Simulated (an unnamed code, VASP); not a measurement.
## Cross-check of Al2O3 (Corundum) between VASP and the unnamed code

One calculation is typed for both programs; each brings its own data sets. How far apart do they land? The cell is taken from a series of runs on this material, whose earlier steps may have relaxed, scaled, displaced or heated it; both programs get it as it stands.

Calculated with the unnamed code; plane waves, with VASP 6.6.1 beside it; LDA.

## 1. Set-up

Symmetry: R-3c, No. 167, trigonal system. The conventional cell has a = 4.751 Å, b = 4.751 Å, c = 12.959 Å, α = 90.00°, β = 90.00°, γ = 120.00°. Al has 6 O at 1.85 to 1.96 Å nearest. Nearest to O lie 4 Al at 1.85 to 1.96 Å. Farther neighbours and most contacts between anions are not listed.

## 2. VASP: zone-centre phonons, LDA

Second derivatives magnify differences that forces hide, and they need a tight electronic threshold.

Lines of VASP's logs that name or quote its potential files are left out.

INCAR

```
SYSTEM = Al2O3
PREC = Accurate
ENCUT = 600
EDIFF = 1E-08
NELM = 120
ISMEAR = 0
SIGMA = 0.01
LREAL = .FALSE.
ALGO = Normal
GGA = CA
NBANDS = 34
LORBIT = 11
LWAVE = .FALSE.
LCHARG = .FALSE.
ISIF = 2
IBRION = 8
LEPSILON = .TRUE.
LASPH = .TRUE.
GGA_COMPAT = .FALSE.
EFERMI = MIDGAP
KPAR = 2
```

POSCAR

```
Al2O3
1.0
    2.3757013894      1.3716118367      4.3195390984
   -2.3757013894      1.3716118367      4.3195390984
    0.0000000000     -2.7432236734      4.3195390983
Al O
4 6
Direct
    0.3520044729      0.3520044729      0.3520044729
    0.1479955271      0.1479955271      0.1479955271
    0.6479955271      0.6479955271      0.6479955271
    0.8520044729      0.8520044729      0.8520044729
    0.5556669151      0.9443330849      0.2500000000
    0.2500000000      0.5556669151      0.9443330849
    0.9443330849      0.2500000000      0.5556669151
    0.4443330849      0.0556669151      0.7500000000
    0.7500000000      0.4443330849      0.0556669151
    0.0556669151      0.7500000000      0.4443330849
```

KPOINTS

```
Automatic mesh
0
Gamma
6 6 6
0 0 0
```

Potentials, in the order of the species: Al and O (LDA family, release 64).

The run is started by

```sh
> mpirun -np 2 vasp_std
```

Numbers of over 12 decimals in the logs are rounded to 6 here.

Log:

```text
[banner, memory and clock lines left out]
running    2 mpi-ranks, on    1 nodes
 distrk:  each k-point on    1 cores,    2 groups
 distr:  one band on    1 cores,    1 groups

 POSCAR found type information on POSCAR AlO
 POSCAR found :  2 types and      10 ions
 LDA part: xc-table for (Slater(with rela. corr.)+CA(PZ))
 , standard interpolation
 POSCAR, INCAR and KPOINTS ok, starting setup
 FFT: planning ... GRIDC
 FFT: planning ... GRID_SOFT
 FFT: planning ... GRID
 WAVECAR not read
 entering main loop
       N       E                     dE             d eps       ncg     rms          rms(c)
DAV:   1     0.241240646187E+03    0.24124E+03   -0.27673E+04  2176   0.151E+03
DAV:   2    -0.778311535692E+02   -0.31907E+03   -0.30780E+03  2782   0.307E+02
DAV:   3    -0.914210830096E+02   -0.13590E+02   -0.13540E+02  2808   0.643E+01
DAV:   4    -0.915258254106E+02   -0.10474E+00   -0.10468E+00  2712   0.646E+00
DAV:   5    -0.915268383419E+02   -0.10129E-02   -0.10127E-02  2724   0.639E-01    0.175E+01
DAV:   6    -0.833157854728E+02    0.82111E+01   -0.30134E+01  2650   0.292E+01    0.630E+00
DAV:   7    -0.832078381874E+02    0.10795E+00   -0.84024E-01  2662   0.460E+00    0.320E+00
DAV:   8    -0.831268773422E+02    0.80961E-01   -0.77051E-02  2700   0.210E+00    0.736E-01
DAV:   9    -0.831200323761E+02    0.68450E-02   -0.12937E-02  2800   0.604E-01    0.269E-01
DAV:  10    -0.831201045370E+02   -0.72161E-04   -0.47481E-04  2610   0.138E-01    0.648E-02
DAV:  11    -0.831200830336E+02    0.21503E-04   -0.13936E-04  2656   0.694E-02    0.260E-02
DAV:  12    -0.831200832039E+02   -0.17032E-06   -0.42714E-06  2716   0.140E-02    0.641E-03
DAV:  13    -0.831200828833E+02    0.32062E-06   -0.12311E-06  2678   0.652E-03    0.163E-03
DAV:  14    -0.831200828808E+02    0.25107E-08   -0.54720E-08  2632   0.140E-03
   1 F= -.83120083E+02 E0= -.83120083E+02  d E =0.000000E+00
 Linear response reoptimize wavefunctions to high precision
DAV:   1    -0.831200828808E+02   -0.34561E-10   -0.25261E-09  1862   0.285E-04
DAV:   2    -0.831200828809E+02   -0.75943E-10   -0.40490E-10  1394   0.125E-04
 Linear response G [H, r] |phi>, progress :
  Direction:   1
       N       E                     dE             d eps       ncg     rms
RMM:   1    -0.196558876803E+03   -0.19656E+03    0.13056E+02  5054   0.922E+01
RMM:   2    -0.171037218589E+03    0.25522E+02   -0.10626E+01  3765   0.184E+01
RMM:   3    -0.171084817149E+03   -0.47599E-01   -0.10763E-01  3928   0.181E+00
RMM:   4    -0.171086381116E+03   -0.15640E-02   -0.83597E-04  4091   0.237E-01
RMM:   5    -0.171086401196E+03   -0.20080E-04    0.12534E-03  4135   0.457E-02
RMM:   6    -0.171086395703E+03    0.54930E-05    0.13559E-03  4169   0.225E-02
RMM:   7    -0.171086394921E+03    0.78218E-06    0.13645E-03  4185   0.200E-02
RMM:   8    -0.171086393839E+03    0.10823E-05    0.13721E-03  4101   0.198E-02
RMM:   9    -0.171086405177E+03   -0.11339E-04    0.12085E-03  3886   0.197E-02
RMM:  10    -0.171086408388E+03   -0.32107E-05    0.10085E-03  3876   0.198E-02
 Linear response G [H, r] |phi>, progress :
  Direction:   2
       N       E                     dE             d eps       ncg     rms
RMM:   1    -0.198340358090E+03   -0.19834E+03    0.12502E+02  5018   0.924E+01
RMM:   2    -0.172984517816E+03    0.25356E+02   -0.10649E+01  3767   0.184E+01
RMM:   3    -0.173031947296E+03   -0.47429E-01   -0.10768E-01  3916   0.180E+00
RMM:   4    -0.173033292119E+03   -0.13448E-02   -0.25436E-03  4077   0.236E-01
RMM:   5    -0.173033315349E+03   -0.23230E-04   -0.52533E-04  4136   0.442E-02
RMM:   6    -0.173033315540E+03   -0.19058E-06   -0.48309E-04  4195   0.216E-02
RMM:   7    -0.173033314920E+03    0.61971E-06   -0.47609E-04  4204   0.192E-02
RMM:   8    -0.173033314649E+03    0.27118E-06   -0.47115E-04  4113   0.189E-02
RMM:   9    -0.173033315453E+03   -0.80415E-06   -0.49078E-04  3899   0.189E-02
RMM:  10    -0.173033316093E+03   -0.63998E-06   -0.53880E-04  3883   0.189E-02
 Linear response G [H, r] |phi>, progress :
  Direction:   3
       N       E                     dE             d eps       ncg     rms
RMM:   1    -0.196472960100E+03   -0.19647E+03    0.12489E+02  4898   0.924E+01
RMM:   2    -0.172003536269E+03    0.24469E+02   -0.99086E+00  3790   0.177E+01
RMM:   3    -0.172046609678E+03   -0.43073E-01   -0.10082E-01  3871   0.173E+00
RMM:   4    -0.172048032769E+03   -0.14231E-02   -0.20000E-03  4001   0.219E-01
RMM:   5    -0.172048053942E+03   -0.21173E-04   -0.31495E-04  4088   0.415E-02
RMM:   6    -0.172048052901E+03    0.10413E-05   -0.26207E-04  4149   0.198E-02
RMM:   7    -0.172048052985E+03   -0.84560E-07   -0.26116E-04  4180   0.175E-02
RMM:   8    -0.172048052886E+03    0.99305E-07   -0.26325E-04  4046   0.173E-02
RMM:   9    -0.172048051687E+03    0.11993E-05   -0.21957E-04  3873   0.173E-02
RMM:  10    -0.172048044117E+03    0.75698E-05    0.42186E-05  3837   0.173E-02
 Linear response to external field (no local field effect), progress :
  Direction:   1
[...]
RMM:   7    -0.557381958692E+00   -0.14216E-03   -0.25756E-06  8837   0.854E-03    0.316E-03
RMM:   8    -0.557436140559E+00   -0.54182E-04   -0.74713E-07  8639   0.251E-03    0.373E-04
RMM:   9    -0.557431334303E+00    0.48063E-05   -0.10308E-06  8862   0.134E-03    0.122E-04
[...]
RMM:   3    -0.846984680377E-02    0.20915E-03   -0.72201E-05  5010   0.541E-02    0.467E-02
RMM:   4    -0.836105716522E-02    0.10879E-03   -0.13191E-04  5001   0.563E-02    0.786E-03
RMM:   5    -0.835013988245E-02    0.10917E-04    0.25188E-05  5000   0.969E-03    0.401E-03
RMM:   6    -0.834928247386E-02    0.85741E-06    0.35307E-06  5115   0.386E-03    0.166E-03
RMM:   7    -0.834724158035E-02    0.20409E-05    0.99669E-07  5102   0.163E-03    0.484E-04
RMM:   8    -0.834767824447E-02   -0.43666E-06    0.30402E-07  5166   0.588E-04    0.143E-04
RMM:   9    -0.834765122658E-02    0.27018E-07    0.56647E-07  5175   0.207E-04    0.355E-05
RMM:  10    -0.834770528406E-02   -0.54057E-07   -0.33695E-07  5208   0.124E-04    0.160E-05
RMM:  11    -0.834766630978E-02    0.38974E-07    0.16137E-07  5239   0.996E-05    0.288E-06
RMM:  12    -0.834768000661E-02   -0.13697E-07   -0.11993E-07  5248   0.882E-05    0.912E-07
RMM:  13    -0.834767249854E-02    0.75081E-08   -0.58038E-08  5133   0.866E-05    0.648E-07
 first order change of Fermi-energy   0.39246E-01
 force on displaced ion       1 direction 3 :   0.000  -0.000 -18.613
 Born effective charge ion    1 direction 3 :   0.000   0.000   2.920
 Linear response progress:
  Degree of freedom:   3/  5
       N       E                     dE             d eps       ncg     rms          rms(c)
RMM:   1    -0.368538592794E+00   -0.36854E+00    0.38810E-01  8817   0.303E+00
RMM:   2    -0.363994136761E+00    0.45445E-02   -0.66191E-03  7977   0.395E-01    0.174E-01
RMM:   3    -0.364948373292E+00   -0.95424E-03   -0.12435E-03  7450   0.163E-01    0.863E-02
RMM:   4    -0.366770237884E+00   -0.18219E-02   -0.11212E-03  7869   0.143E-01    0.185E-02
RMM:   5    -0.366774220540E+00   -0.39827E-05   -0.39114E-05  8631   0.281E-02    0.677E-03
RMM:   6    -0.366812604528E+00   -0.38384E-04   -0.10394E-06  8841   0.541E-03    0.123E-03
RMM:   7    -0.366818782034E+00   -0.61775E-05   -0.27945E-07  8841   0.120E-03    0.602E-04
RMM:   8    -0.366819560567E+00   -0.77853E-06   -0.15892E-07  8853   0.709E-04    0.167E-04
RMM:   9    -0.366818604901E+00    0.95567E-06    0.91666E-08  8816   0.530E-04    0.709E-05
RMM:  10    -0.366818880248E+00   -0.27535E-06    0.30253E-07  8940   0.505E-04    0.151E-05
RMM:  11    -0.366818756584E+00    0.12366E-06   -0.13256E-07  9009   0.500E-04    0.486E-06
RMM:  12    -0.366818802729E+00   -0.46145E-07    0.33255E-07  9101   0.493E-04    0.156E-06
RMM:  13    -0.366818790697E+00    0.12032E-07   -0.44153E-07  9126   0.492E-04    0.633E-07
RMM:  14    -0.366818800011E+00   -0.93143E-08    0.10718E-09  9182   0.488E-04    0.310E-07
 first order change of Fermi-energy   0.37707E+00
 force on displaced ion       5 direction 1 : -17.947   0.000  -0.000
 Born effective charge ion    5 direction 1 :  -2.064   0.000   0.000
 Linear response progress:
  Degree of freedom:   4/  5
       N       E                     dE             d eps       ncg     rms          rms(c)
RMM:   1    -0.368485771579E+00   -0.36849E+00    0.36140E-01 14782   0.299E+00
RMM:   2    -0.364002470191E+00    0.44833E-02   -0.60094E-03 12996   0.380E-01    0.170E-01
RMM:   3    -0.364982764657E+00   -0.98029E-03   -0.11408E-03 12112   0.156E-01    0.844E-02
RMM:   4    -0.366801287365E+00   -0.18185E-02   -0.10835E-03 12842   0.142E-01    0.173E-02
RMM:   5    -0.366757596431E+00    0.43691E-04   -0.38509E-05 14215   0.289E-02    0.458E-03
RMM:   6    -0.366815090289E+00   -0.57494E-04   -0.10415E-06 14550   0.467E-03    0.142E-03
RMM:   7    -0.366805972206E+00    0.91181E-05   -0.29024E-07 14549   0.171E-03    0.676E-04
RMM:   8    -0.366813362298E+00   -0.73901E-05   -0.42798E-07 14620   0.103E-03    0.164E-04
RMM:   9    -0.366812992856E+00    0.36944E-06   -0.25544E-07 14639   0.558E-04    0.803E-05
RMM:  10    -0.366813061889E+00   -0.69032E-07    0.30044E-07 14772   0.537E-04    0.120E-05
RMM:  11    -0.366813047437E+00    0.14452E-07   -0.42679E-07 14903   0.527E-04    0.605E-06
RMM:  12    -0.366813085485E+00   -0.38048E-07   -0.10643E-07 15074   0.523E-04    0.161E-06
RMM:  13    -0.366813079755E+00    0.57301E-08   -0.33116E-07 15218   0.522E-04    0.547E-07
RMM:  14    -0.366813080381E+00   -0.62668E-09   -0.20286E-07 15213   0.519E-04    0.312E-07
RMM:  15    -0.366813080129E+00    0.25270E-09   -0.32165E-07 15507   0.517E-04    0.132E-07
RMM:  16    -0.366813080269E+00   -0.14029E-09   -0.24782E-07 15699   0.516E-04    0.119E-07
RMM:  17    -0.366813080373E+00   -0.10399E-09   -0.27210E-07 15988   0.516E-04    0.786E-08
 first order change of Fermi-energy  -0.92792E-05
 force on displaced ion       5 direction 2 :  -0.002 -18.522   5.747
 Born effective charge ion    5 direction 2 :   0.000  -1.867   0.342
 Linear response progress:
  Degree of freedom:   5/  5
       N       E                     dE             d eps       ncg     rms          rms(c)
RMM:   1    -0.368920928318E+00   -0.36892E+00    0.36366E-01 14619   0.298E+00
RMM:   2    -0.364814301505E+00    0.41066E-02   -0.60277E-03 13288   0.379E-01    0.167E-01
RMM:   3    -0.365831361782E+00   -0.10171E-02   -0.11359E-03 12068   0.155E-01    0.832E-02
RMM:   4    -0.367647684447E+00   -0.18163E-02   -0.10718E-03 12947   0.138E-01    0.183E-02
RMM:   5    -0.367611055102E+00    0.36629E-04   -0.52336E-05 13830   0.329E-02    0.490E-03
RMM:   6    -0.367706847060E+00   -0.95792E-04   -0.52240E-06 14472   0.883E-03    0.155E-03
RMM:   7    -0.367706531246E+00    0.31581E-06   -0.14855E-07 14495   0.164E-03    0.481E-04
RMM:   8    -0.367709298220E+00   -0.27670E-05   -0.78179E-08 14564   0.603E-04    0.193E-04
RMM:   9    -0.367709144014E+00    0.15421E-06    0.13369E-07 14596   0.447E-04    0.365E-05
RMM:  10    -0.367709112029E+00    0.31985E-07    0.11740E-06 14692   0.417E-04    0.143E-05
RMM:  11    -0.367709081712E+00    0.30317E-07    0.24259E-07 14782   0.412E-04    0.275E-06
RMM:  12    -0.367709107950E+00   -0.26238E-07    0.55398E-07 14866   0.407E-04    0.927E-07
RMM:  13    -0.367709110709E+00   -0.27587E-08    0.29211E-07 15020   0.407E-04    0.488E-07
RMM:  14    -0.367709111461E+00   -0.75227E-09    0.17679E-07 15009   0.404E-04    0.146E-07
RMM:  15    -0.367709110341E+00    0.11203E-08   -0.43621E-10 15350   0.403E-04    0.147E-07
 first order change of Fermi-energy   0.28933E-04
 force on displaced ion       5 direction 3 :  -0.000   5.747 -15.558
 Born effective charge ion    5 direction 3 :   0.000   0.250  -1.947
 Born effective charges drift removed
 Linear response finished
```

(Continued in part 2 of 3.)

[Lines on the potential files, build, host, timing and source positions are cut from VASP's logs without a mark.]

[Logs are printed without paths, hosts, clocks, repeated set-up lines and the standing remarks that a program may print on its own settings, such as how far it seeks lower states.]

[Hosts, paths, dates, database ids (printed as entryN), source tags and the programs' standing remarks are cut or masked in the printed files.]

[VASP runs that did not converge can be left out without a line of their own.]
